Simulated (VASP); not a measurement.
# PbSe (Clausthalite) (Fm-3m) in VASP: single point with PBE0

Aim: the single point of PbSe (Clausthalite) with PBE0.

Everything below comes from runs of VASP 6.6.1. Logs are shortened: lines on timing, memory, paths and dates and some standing lists are left out, and cuts for length are marked.

## 1. The cell of the first run

The structure is cubic, space group Fm-3m (No. 225). The conventional cell has a = 6.121 Å, b = 6.121 Å, c = 6.121 Å, α = 90.00°, β = 90.00°, γ = 90.00°. Within 4.0 Å of Pb (site symmetry m-3m) lie 6 Se at 3.06 Å. Se (site symmetry m-3m) has 6 Pb at 3.06 Å within 4.0 Å.

## 2. Single point, PBE0

File POSCAR:

```
PbSe
1.0
    0.0000000000      3.0606500000      3.0606500000
    3.0606500000      0.0000000000      3.0606500000
    3.0606500000      3.0606500000      0.0000000000
Pb Se
1 1
Direct
    0.0000000000      0.0000000000      0.0000000000
    0.5000000000      0.5000000000      0.5000000000
```

File INCAR.step1:

```
SYSTEM = PbSe
PREC     = Accurate       ! precision mode
ENCUT    = 520            ! plane-wave cutoff, eV
EDIFF    = 1E-5           ! SCF threshold, eV
ISMEAR   = 0              ! smearing method
SIGMA    = 0.01           ! smearing width, eV
LREAL    = .FALSE.        ! projectors in reciprocal space
LASPH    = .TRUE.         ! aspherical terms in the spheres
NELM     = 80             ! most SCF steps
ALGO     = Normal         ! electronic algorithm
ISIF     = 2              ! what is computed and relaxed
LWAVE    = .TRUE.         ! write WAVECAR
NBANDS   = 17             ! bands
GGA      = PE             ! functional
LUSENCCL = .FALSE.
```

File INCAR.step2:

```
SYSTEM = PbSe
PREC     = Accurate       ! precision mode
ENCUT    = 520            ! plane-wave cutoff, eV
EDIFF    = 1E-6           ! SCF threshold, eV
ISMEAR   = 0              ! smearing method
SIGMA    = 0.01           ! smearing width, eV
LREAL    = .FALSE.        ! projectors in reciprocal space
LASPH    = .TRUE.         ! aspherical terms in the spheres
NELM     = 80             ! most SCF steps
ALGO     = Normal         ! electronic algorithm
ISIF     = 2              ! what is computed and relaxed
LWAVE    = .FALSE.        ! write WAVECAR
LCHARG   = .TRUE.         ! write CHGCAR
GGA      = PE             ! functional
LHFCALC  = .TRUE.         ! exact exchange
AEXX     = 0.25           ! exact-exchange fraction
PRECFOCK = Normal       
LELF     = .TRUE.         ! ELF
LVHAR    = .TRUE.       
NBANDS   = 17             ! bands
ISTART   = 1            
LUSENCCL = .FALSE.
```

File KPOINTS:

```
Automatic mesh
0
G
  4 4 4
  0 0 0
```

Potentials or basis: VASP PAW PBE potentials, release 64 (Pb_d, Se).

Started as:

```sh
cat potpaw_PBE.64/Pb_d/POTCAR potpaw_PBE.64/Se/POTCAR > POTCAR
cp INCAR.step1 INCAR
mpirun -np 1 vasp_std > vasp.out
cp INCAR.step2 INCAR
mpirun -np 1 vasp_std > vasp.out
```

OUTCAR:

```text
SYSTEM = PbSe
   PREC = Accurate
   ENCUT = 520
   EDIFF = 1E-6
   ISMEAR = 0
   LREAL = .FALSE.
   LASPH = .TRUE.
   NELM = 80
   ISIF = 2
   GGA = PE
   LHFCALC = .TRUE.
   AEXX = 0.25
   PRECFOCK = Normal
   ISTART = 1

 ion  position               nearest neighbor table
   1  0.000  0.000  0.000-   2 3.06   2 3.06   2 3.06   2 3.06   2 3.06   2 3.06
   2  0.500  0.500  0.500-   1 3.06   1 3.06   1 3.06   1 3.06   1 3.06   1 3.06

  LATTYP: Found a face centered cubic cell.
 ALAT       =     6.1213000000

  Lattice vectors:

 A1 = (   0.0000000000,   3.0606500000,   3.0606500000)
 A2 = (   3.0606500000,   0.0000000000,   3.0606500000)
 A3 = (   3.0606500000,   3.0606500000,   0.0000000000)

Analysis of symmetry for initial positions (statically):
=====================================================================
 Subroutine PRICEL returns:
 Original cell was already a primitive cell.

 Routine SETGRP: Setting up the symmetry group for a
 face centered cubic supercell.

 Subroutine GETGRP returns: Found 48 space group operations
 (whereof 48 operations were pure point group operations)
 out of a pool of 48 trial point group operations.

The static configuration has the point symmetry O_h .

Analysis of symmetry for dynamics (positions and initial velocities):
=====================================================================
 Subroutine PRICEL returns:
 Original cell was already a primitive cell.

 Routine SETGRP: Setting up the symmetry group for a
 face centered cubic supercell.

 Subroutine GETGRP returns: Found 48 space group operations
 (whereof 48 operations were pure point group operations)
 out of a pool of 48 trial point group operations.

The dynamic configuration has the point symmetry O_h .

 Subroutine INISYM returns: Found 48 space group operations
 (whereof 48 operations are pure point group operations),
 and found     1 'primitive' translations

----------------------------------------------------------------------------------------

                                     Primitive cell

  volume of cell :      57.3418

  direct lattice vectors                    reciprocal lattice vectors
     0.000000000  3.060650000  3.060650000    -0.163363991  0.163363991  0.163363991
     3.060650000  0.000000000  3.060650000     0.163363991 -0.163363991  0.163363991
     3.060650000  3.060650000  0.000000000     0.163363991  0.163363991 -0.163363991

  length of vectors
     4.328412740  4.328412740  4.328412740     0.282954733  0.282954733  0.282954733

  position of ions in fractional coordinates (direct lattice)
     0.000000000  0.000000000  0.000000000
     0.500000000  0.500000000  0.500000000

  ion indices of the primitive-cell ions
   primitive index   ion index
                 1           1
                 2           2

----------------------------------------------------------------------------------------

 KPOINTS: Automatic mesh

Automatic generation of k-mesh.
 Grid dimensions read from file:
 generate k-points for:    4    4    4

 Generating k-lattice:

  Cartesian coordinates                     Fractional coordinates (reciprocal lattice)
    -0.040840998  0.040840998  0.040840998     0.250000000  0.000000000  0.000000000
     0.040840998 -0.040840998  0.040840998     0.000000000  0.250000000  0.000000000
     0.040840998  0.040840998 -0.040840998     0.000000000  0.000000000  0.250000000

  Length of vectors
     0.070738683  0.070738683  0.070738683

  Shift w.r.t. Gamma in fractional coordinates (k-lattice)
     0.000000000  0.000000000  0.000000000

 Subroutine IBZKPT returns following result:
 ===========================================

 Found      8 irreducible k-points:

 Following reciprocal coordinates:
            Coordinates               Weight
  0.000000  0.000000  0.000000      1.000000
  0.250000  0.000000  0.000000      8.000000
  0.500000  0.000000  0.000000      4.000000
  0.250000  0.250000  0.000000      6.000000
  0.500000  0.250000  0.000000     24.000000
 -0.250000  0.250000  0.000000     12.000000
  0.500000  0.500000  0.000000      3.000000
 -0.250000  0.500000  0.250000      6.000000
   k-points           NKPTS =      8   k-points in BZ     NKDIM =     64   number of bands    NBANDS=     17
   number of dos      NEDOS =    301   number of ions     NIONS =      2
   total plane-waves  NPLWV =  32768
   dimension x,y,z NGX =    32 NGY =   32 NGZ =   32
   dimension x,y,z NGXF=    64 NGYF=   64 NGZF=   64
   ions per type =               1   1
   NGX,Y,Z   is equivalent  to a cutoff of  12.29, 12.29, 12.29 a.u.
   NGXF,Y,Z  is equivalent  to a cutoff of  24.58, 24.58, 24.58 a.u.
 SYSTEM =  PbSe
   PREC   = accura    normal or accurate (medium, high low for compatibility)
   ISTART =      1    job   : 0-new  1-cont  2-samecut
   ICHARG =      0    charge: 1-file 2-atom 10-const
   ISPIN  =      1    spin polarized calculation?
   LNONCOLLINEAR =      F non collinear calculations
   LSORBIT =      F    spin-orbit coupling
   LASPH  =      T    aspherical Exc in radial PAW
   ENCUT  =  520.0 eV  38.22 Ry    6.18 a.u.   8.05  8.05  8.05*2*pi/ulx,y,z
   NELM   =     80;   NELMIN=  2; NELMDL=  0     # of ELM steps
   EDIFF  = 0.1E-05   stopping-criterion for ELM
   LREAL  =      F    real-space projection
   EDIFFG = 0.1E-04   stopping-criterion for IOM
   NSW    =      0    number of steps for IOM
   IBRION =     -1    ionic relax: 0-MD 1-quasi-New 2-CG
   NFREE  =      0    steps in history (QN), initial steepest desc. (CG)
   ISIF   =      2    stress and relaxation
   ISYM   =      3    0-nonsym 1-usesym 2-fastsym
   POTIM  = 0.5000    time-step for ionic-motion
   TEBEG  =    0.0;   TEEND  =   0.0 temperature during run
   PSTRESS=    0.0 pullay stress
   NELECT =      20.0000    total number of electrons
   NUPDOWN=      -1.0000    fix difference up-down
   EMIN   =  10.00;   EMAX   =-10.00  energy-range for DOS
   EFERMI =   0.00;   METHOD = LEGACY
   ISMEAR =     0;   SIGMA  =   0.01  broadening in eV -4-tet -1-fermi 0-gaus
   EFERMI_NEDOS =   21; number of points for ismear=-14 and -15
   IALGO  =     38    algorithm
   IMIX   =      1    mixing-type and parameters
     AMIX     =   0.40;   BMIX     =  1.00
     AMIX_MAG =   1.60;   BMIX_MAG =  1.00
  volume/ion in A,a.u.               =      28.67       193.48
  Fermi-wavevector in a.u.,A,eV,Ry     =   1.152377  2.177676 18.068159  1.327972
  Thomas-Fermi vector in A             =   2.289028
   LORBIT       =      0    0 simple, 1 ext, 2 COOP (PROOUT), +10 PAW based schemes
   GGA     = PE    functional components
   LHFCALC =     T    Hartree Fock is set to
   PRECFOCK=normal    Normal, Fast or Accurate (Low or Medium for compatibility)
   ENCUT4O =  -1.0   cutoff for four orbital integrals eV
   NKREDX  =     1    reduce k-point grid by
   NKREDY  =     1    reduce k-point grid by
   NKREDZ  =     1    reduce k-point grid by
   AEXX    =    0.2500 exact exchange contribution
   HFSCREEN=    0.0000 screening length (either q_TF or 0.3 A-1)
   HFSCREENC=   0.0000 screening length for correlation (either q_TF or 0.3 A-1)
   ENCUTFOCK=  -1.0 apply spherical cutoff to Coloumb kernel
   IVDW    =     0    specifies the selected vdW correction
   LEPSILON=     F    determine dielectric tensor
   LRPA    =     F    only Hartree local field effects (RPA)
 non-spin polarized calculation
 Gauss-broadening in eV      SIGMA  =   0.01
  energy-cutoff  :      520.00
  volume of cell :       57.34
 maximum number of plane-waves:      1572
  NGX = 28; NGY = 28; NGZ = 28

 number of electron      20.0000000 magnetization

 Free energy of the ion-electron system (eV)
  ---------------------------------------------------
  ext. energy  EPLUGINS =         0.00000000
  ---------------------------------------------------
  free energy    TOTEN  =       -10.76754888 eV

  energy without entropy =      -10.76754888  energy(sigma->0) =      -10.76754888

 E-fermi :   4.5574     XC(G=0):  -7.5450

 val. band max:        4.4461069855   @ k =   0.5000   0.0000   0.0000
 cond. band min:       5.8103735390   @ k =   0.5000   0.0000   0.0000
 fundamental gap:      1.3642665534
 Fermi energy:         4.5574313791

 k-point     1 :       0.0000    0.0000    0.0000
  band No.  band energies     occupation
      1     -14.2622      2.00000
      2     -14.2622      2.00000
      3     -14.2550      2.00000
      4     -14.2550      2.00000
      5     -14.2550      2.00000
      6     -10.6815      2.00000
[... 9 lines left out ...]
     16      12.3019      0.00000
     17      13.9568      0.00000

 k-point     2 :       0.2500    0.0000    0.0000
  band No.  band energies     occupation
      1     -14.2759      2.00000
      2     -14.2759      2.00000
      3     -14.2538      2.00000
      4     -14.2397      2.00000
      5     -14.2397      2.00000
      6     -10.1908      2.00000
[... 9 lines left out ...]
     16      13.6040      0.00000
     17      17.2288      0.00000

 k-point     3 :       0.5000    0.0000    0.0000
  band No.  band energies     occupation
      1     -14.2903      2.00000
      2     -14.2903      2.00000
      3     -14.2533      2.00000
      4     -14.2234      2.00000
      5     -14.2234      2.00000
      6      -9.5002      2.00000
[... 9 lines left out ...]
     16      16.2195      0.00000
     17      16.2195      0.00000

 k-point     4 :       0.2500    0.2500    0.0000
  band No.  band energies     occupation
      1     -14.3163      2.00000
      2     -14.2641      2.00000
      3     -14.2530      2.00000
      4     -14.2336      2.00000
      5     -14.2336      2.00000
      6     -10.0070      2.00000
[... 9 lines left out ...]
     16      15.6098      0.00000
     17      15.6636      0.00000

 k-point     5 :       0.5000    0.2500    0.0000
  band No.  band energies     occupation
      1     -14.3438      2.00000
      2     -14.2656      2.00000
      3     -14.2565      2.00000
      4     -14.2272      2.00000
      5     -14.2186      2.00000
      6      -9.3057      2.00000
[... 9 lines left out ...]
     16      16.7826      0.00000
     17      17.4256      0.00000

 k-point     6 :      -0.2500    0.2500    0.0000
  band No.  band energies     occupation
      1     -14.3050      2.00000
      2     -14.2815      2.00000
      3     -14.2449      2.00000
      4     -14.2345      2.00000
      5     -14.2318      2.00000
      6      -9.5518      2.00000
[... 9 lines left out ...]
     16      15.4920      0.00000
     17      16.4150      0.00000

 k-point     7 :       0.5000    0.5000    0.0000
  band No.  band energies     occupation
      1     -14.4013      2.00000
      2     -14.2734      2.00000
      3     -14.2437      2.00000
      4     -14.2108      2.00000
      5     -14.2108      2.00000
      6      -9.0811      2.00000
[... 9 lines left out ...]
     16      17.7662      0.00000
     17      18.7976      0.00000

 k-point     8 :      -0.2500    0.5000    0.2500
  band No.  band energies     occupation
      1     -14.3625      2.00000
      2     -14.2661      2.00000
      3     -14.2431      2.00000
      4     -14.2431      2.00000
      5     -14.2108      2.00000
      6      -9.0509      2.00000
[... 9 lines left out ...]
     16      17.9449      0.00000
     17      18.8257      0.00000

------------------------ aborting loop because EDIFF is reached ----------------------------------------

  FORCE on cell =-STRESS in cart. coord.  units (eV):
  Direction    XX          YY          ZZ          XY          YZ          ZX
  --------------------------------------------------------------------------------------
  -------------------------------------------------------------------------------------
  Total        0.4043660      0.4043660      0.4043660     -0.0000000      0.0000000      0.0000000
  in kB       11.2983290     11.2983290     11.2983290     -0.0000000      0.0000000      0.0000000
  external PRESSURE =      11.2983290 kB  Pullay stress =       0.0000000 kB

 VOLUME and BASIS-vectors are now :
 -----------------------------------------------------------------------------
  energy-cutoff  :      520.00
  volume of cell :       57.34
      direct lattice vectors                 reciprocal lattice vectors
     0.000000000  3.060650000  3.060650000    -0.163363991  0.163363991  0.163363991
     3.060650000  0.000000000  3.060650000     0.163363991 -0.163363991  0.163363991
     3.060650000  3.060650000  0.000000000     0.163363991  0.163363991 -0.163363991

 POSITION                                       TOTAL-FORCE (eV/Angst)
 -----------------------------------------------------------------------------------
      0.00000      0.00000      0.00000         0.000000      0.000000      0.000000
      3.06065      3.06065      3.06065         0.000000     -0.000000      0.000000
 -----------------------------------------------------------------------------------
    total drift:                                0.000000      0.000001      0.000000

  FREE ENERGIE OF THE ION-ELECTRON SYSTEM (eV)
  ---------------------------------------------------
  free  energy   TOTEN  =       -10.7675488818 eV

  energy  without entropy=      -10.7675488818  energy(sigma->0) =      -10.76754888
```

Wall time 4.5 min (1 × NVIDIA H100 80GB with 1 thread of AMD EPYC 7R13 (Zen 3), shared host); peak memory 1.2 GiB.

What came out:

```yaml
Free_energy: -10.7675 eV
Pressure: 1.1 GPa
Band_gap_on_the_k_mesh: 1.36 eV, direct
```

Caveat: the k points lie up to 0.44 Å⁻¹ apart; the PAW data sets were made with another functional, which shifts forces and pressure a little; spin-orbit coupling is left out, which moves the levels of the heavy elements.
